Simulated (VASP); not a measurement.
# CsMgF3 (Pm-3m) in VASP: single point with PBEsol

Aim: the single point of CsMgF3 with PBEsol.

Everything below comes from runs of VASP 6.6.1. Logs are shortened: lines on timing, memory, paths and dates and some standing lists are left out, and cuts for length are marked.

### Step 1. The structure

Symmetry: Pm-3m, No. 221, cubic system. The conventional cell has a = 4.193 Å, b = 4.193 Å, c = 4.193 Å, α = 90.00°, β = 90.00°, γ = 90.00°. Cs (site symmetry m-3m) has 12 F at 2.97 Å as nearest neighbours. Around Mg (site symmetry m-3m) lie 6 F at 2.10 Å. F (site symmetry 4/mmm) is surrounded by 2 Mg at 2.10 Å.

The cell comes from a database or a generator and needn't be the stable form of this composition.

### Step 2. Single point, PBEsol

The input, INCAR:

```
SYSTEM = CsMgF3
PREC = Accurate
ENCUT = 520
EDIFF = 1E-7
ISMEAR = 0
SIGMA = 0.01
LREAL = .False.
LASPH = .True.
NELM = 60
ALGO = Normal
ISIF = 2
LWAVE = .False.
LCHARG = .True.
GGA = PS
LELF = .True.
LVHAR = .True.
NBANDS = 24
```

The input, KPOINTS:

```
regular mesh
0
Gamma
  4 4 4
  0 0 0
```

The input, POSCAR:

```
CsMgF3
1.0
    4.1931587508      0.0000000000      0.0000000000
    0.0000000000      4.1931587508      0.0000000000
    0.0000000000      0.0000000000      4.1931587508
Cs Mg F
1 1 3
Direct
    0.0000000000      0.0000000000      0.0000000000
    0.5000000000      0.5000000000      0.5000000000
    0.0000000000      0.5000000000      0.5000000000
    0.5000000000      0.0000000000      0.5000000000
    0.5000000000      0.5000000000      0.0000000000
```

Potentials or basis: VASP PAW PBE potentials, release 64 (Cs_sv, Mg, F).

Launch:

```
> cat potpaw_PBE.64/Cs_sv/POTCAR potpaw_PBE.64/Mg/POTCAR potpaw_PBE.64/F/POTCAR > POTCAR
> mpirun -np 1 vasp_std > vasp.out
```

OUTCAR:

```text
SYSTEM = CsMgF3
   PREC = Accurate
   ENCUT = 520
   EDIFF = 1E-7
   ISMEAR = 0
   LREAL = .False.
   LASPH = .True.
   NELM = 60
   ISIF = 2
   GGA = PS

 ion  position               nearest neighbor table
   1  0.000  0.000  0.000-
   2  0.500  0.500  0.500-   3 2.10   4 2.10   5 2.10   5 2.10   4 2.10   3 2.10
   3  0.000  0.500  0.500-   2 2.10   2 2.10
   4  0.500  0.000  0.500-   2 2.10   2 2.10
   5  0.500  0.500  0.000-   2 2.10   2 2.10

  LATTYP: Found a simple cubic cell.
 ALAT       =     4.1931587508

  Lattice vectors:

 A1 = (   4.1931587508,   0.0000000000,   0.0000000000)
 A2 = (   0.0000000000,   4.1931587508,   0.0000000000)
 A3 = (   0.0000000000,   0.0000000000,   4.1931587508)

Analysis of symmetry for initial positions (statically):
=====================================================================
 Subroutine PRICEL returns:
 Original cell was already a primitive cell.

 Routine SETGRP: Setting up the symmetry group for a
 simple cubic supercell.

 Subroutine GETGRP returns: Found 48 space group operations
 (whereof 48 operations were pure point group operations)
 out of a pool of 48 trial point group operations.

The static configuration has the point symmetry O_h .

Analysis of symmetry for dynamics (positions and initial velocities):
=====================================================================
 Subroutine PRICEL returns:
 Original cell was already a primitive cell.

 Routine SETGRP: Setting up the symmetry group for a
 simple cubic supercell.

 Subroutine GETGRP returns: Found 48 space group operations
 (whereof 48 operations were pure point group operations)
 out of a pool of 48 trial point group operations.

The dynamic configuration has the point symmetry O_h .

 Subroutine INISYM returns: Found 48 space group operations
 (whereof 48 operations are pure point group operations),
 and found     1 'primitive' translations

----------------------------------------------------------------------------------------

                                     Primitive cell

  volume of cell :      73.7266
[... 75 lines left out ...]
   LNONCOLLINEAR =      F non collinear calculations
   LSORBIT =      F    spin-orbit coupling
   LASPH  =      T    aspherical Exc in radial PAW
   ENCUT  =  520.0 eV  38.22 Ry    6.18 a.u.   7.80  7.80  7.80*2*pi/ulx,y,z
   NELM   =     60;   NELMIN=  2; NELMDL= -5     # of ELM steps
   EDIFF  = 0.1E-06   stopping-criterion for ELM
   LREAL  =      F    real-space projection
   EDIFFG = 0.1E-05   stopping-criterion for IOM
   NSW    =      0    number of steps for IOM
   IBRION =     -1    ionic relax: 0-MD 1-quasi-New 2-CG
   NFREE  =      0    steps in history (QN), initial steepest desc. (CG)
   ISIF   =      2    stress and relaxation
   ISYM   =      2    0-nonsym 1-usesym 2-fastsym
   POTIM  = 0.5000    time-step for ionic-motion
   TEBEG  =    0.0;   TEEND  =   0.0 temperature during run
   PSTRESS=    0.0 pullay stress
   NELECT =      32.0000    total number of electrons
   NUPDOWN=      -1.0000    fix difference up-down
   EMIN   =  10.00;   EMAX   =-10.00  energy-range for DOS
   EFERMI =   0.00;   METHOD = LEGACY
   ISMEAR =     0;   SIGMA  =   0.01  broadening in eV -4-tet -1-fermi 0-gaus
   EFERMI_NEDOS =   21; number of points for ismear=-14 and -15
   IALGO  =     38    algorithm
   IMIX   =      4    mixing-type and parameters
     AMIX     =   0.40;   BMIX     =  1.00
     AMIX_MAG =   1.60;   BMIX_MAG =  1.00
  volume/ion in A,a.u.               =      14.75        99.51
  Fermi-wavevector in a.u.,A,eV,Ry     =   1.239510  2.342335 20.903802  1.536386
  Thomas-Fermi vector in A             =   2.373991
   LORBIT       =      0    0 simple, 1 ext, 2 COOP (PROOUT), +10 PAW based schemes
   GGA     = PS    functional components
   LHFCALC =     F    Hartree Fock is set to
   AEXX    =    0.0000 exact exchange contribution
   IVDW    =     0    specifies the selected vdW correction
   LEPSILON=     F    determine dielectric tensor
   LRPA    =     F    only Hartree local field effects (RPA)
 non-spin polarized calculation
 Gauss-broadening in eV      SIGMA  =   0.01
  energy-cutoff  :      520.00
  volume of cell :       73.73
 maximum number of plane-waves:      2008
 NGX is ok and might be reduce to    32
   NGX = 15   NGY = 15   NGZ = 15

 number of electron      31.9999972 magnetization

 Free energy of the ion-electron system (eV)
  ---------------------------------------------------
  ext. energy  EPLUGINS =         0.00000000
  ---------------------------------------------------
  free energy    TOTEN  =       -24.60830071 eV

  energy without entropy =      -24.60830071  energy(sigma->0) =      -24.60830071

 E-fermi :  -0.9056     XC(G=0): -10.1127

 val. band max:       -0.9637219231   @ k =   0.0000   0.0000   0.0000
 cond. band min:       5.8212673680   @ k =   0.0000   0.0000   0.0000
 fundamental gap:      6.7849892911
 Fermi energy:        -0.9056240466

 k-point     1 :       0.0000    0.0000    0.0000
  band No.  band energies     occupation
      1     -21.0078      2.00000
      2     -20.3354      2.00000
      3     -20.3354      2.00000
      4     -17.5499      2.00000
      5      -5.2327      2.00000
      6      -5.2327      2.00000
[... 259 lines left out ...]
     23      14.7659      0.00000
     24      14.7659      0.00000

------------------------ aborting loop because EDIFF is reached ----------------------------------------

  FORCE on cell =-STRESS in cart. coord.  units (eV):
  Direction    XX          YY          ZZ          XY          YZ          ZX
  --------------------------------------------------------------------------------------
  -------------------------------------------------------------------------------------
  Total       -0.4417156     -0.4417156     -0.4417156      0.0000000      0.0000000      0.0000000
  in kB       -9.5990753     -9.5990753     -9.5990753      0.0000000      0.0000000      0.0000000
  external PRESSURE =      -9.5990753 kB  Pullay stress =       0.0000000 kB

 VOLUME and BASIS-vectors are now :
 -----------------------------------------------------------------------------
  energy-cutoff  :      520.00
  volume of cell :       73.73
      direct lattice vectors                 reciprocal lattice vectors
     4.193158751  0.000000000  0.000000000     0.238483697  0.000000000  0.000000000
     0.000000000  4.193158751  0.000000000     0.000000000  0.238483697  0.000000000
     0.000000000  0.000000000  4.193158751     0.000000000  0.000000000  0.238483697

 POSITION                                       TOTAL-FORCE (eV/Angst)
 -----------------------------------------------------------------------------------
      0.00000      0.00000      0.00000         0.000000      0.000000      0.000000
      2.09658      2.09658      2.09658         0.000000      0.000000      0.000000
      0.00000      2.09658      2.09658         0.000000      0.000000      0.000000
      2.09658      0.00000      2.09658         0.000000      0.000000      0.000000
      2.09658      2.09658      0.00000         0.000000      0.000000      0.000000
 -----------------------------------------------------------------------------------
    total drift:                                0.000000     -0.000000     -0.000000

  FREE ENERGIE OF THE ION-ELECTRON SYSTEM (eV)
  ---------------------------------------------------
  free  energy   TOTEN  =       -24.6083007127 eV

  energy  without entropy=      -24.6083007127  energy(sigma->0) =      -24.60830071
```

OSZICAR:

```text
N       E                     dE             d eps       ncg     rms          rms(c)
DAV:   1     0.183947985592E+03    0.18395E+03   -0.16706E+04   480   0.124E+03
DAV:   2    -0.165742719007E+02   -0.20052E+03   -0.19101E+03   664   0.273E+02
DAV:   3    -0.265956604793E+02   -0.10021E+02   -0.99834E+01   608   0.591E+01
DAV:   4    -0.266521853623E+02   -0.56525E-01   -0.56523E-01   504   0.512E+00
DAV:   5    -0.266524668727E+02   -0.28151E-03   -0.28151E-03   632   0.359E-01    0.808E+00
DAV:   6    -0.246206817904E+02    0.20318E+01   -0.60516E+00   536   0.220E+01    0.271E+00
DAV:   7    -0.246292712570E+02   -0.85895E-02   -0.68135E-01   488   0.433E+00    0.186E+00
DAV:   8    -0.246117680295E+02    0.17503E-01   -0.92831E-02   544   0.275E+00    0.435E-01
DAV:   9    -0.246079823137E+02    0.37857E-02   -0.18618E-02   600   0.106E+00    0.929E-02
DAV:  10    -0.246082942501E+02   -0.31194E-03   -0.14797E-03   504   0.258E-01    0.198E-02
DAV:  11    -0.246083009211E+02   -0.66710E-05   -0.55761E-05   600   0.487E-02    0.425E-03
DAV:  12    -0.246083008860E+02    0.35095E-07   -0.22536E-06   584   0.118E-02    0.250E-03
DAV:  13    -0.246083006936E+02    0.19246E-06   -0.53406E-07   560   0.563E-03    0.426E-04
DAV:  14    -0.246083007127E+02   -0.19187E-07   -0.33539E-08   336   0.106E-03
   1 F= -.24608301E+02 E0= -.24608301E+02  d E =-.579896E-18
```

Wall time 12 s (1 thread of Intel Xeon Platinum 8488C (Sapphire Rapids), shared host); peak memory 0.18 GiB.

What came out:

```yaml
Free_energy: -24.6083 eV
Pressure: -1.0 GPa
Band_gap_on_the_k_mesh: 6.79 eV, direct
```

Levels at points of the mesh, in eV from the valence-band top:
| k point | band 13 | band 14 | band 15 | band 16 | band 17 | band 18 | band 19 | band 20 |
| --- | --- | --- | --- | --- | --- | --- | --- | --- |
| (0.00, 0.00, 0.00) | -0.78 | 0.00 | 0.00 | 0.00 | 6.79 | 8.46 | 8.46 | 11.33 |
| (0.50, 0.00, 0.00) | -0.73 | -0.73 | -0.46 | -0.46 | 9.51 | 9.63 | 9.65 | 11.74 |
| (0.50, 0.50, 0.00) | -1.17 | -0.27 | -0.19 | -0.19 | 9.14 | 10.63 | 11.89 | 11.89 |
| (0.50, 0.50, 0.50) | -0.25 | -0.14 | -0.14 | -0.14 | 8.81 | 8.81 | 8.81 | 12.58 |

Caveat: the PAW data sets were made with another functional, which shifts forces and pressure a little; spin-orbit coupling is left out, which moves the levels of the heavy elements.
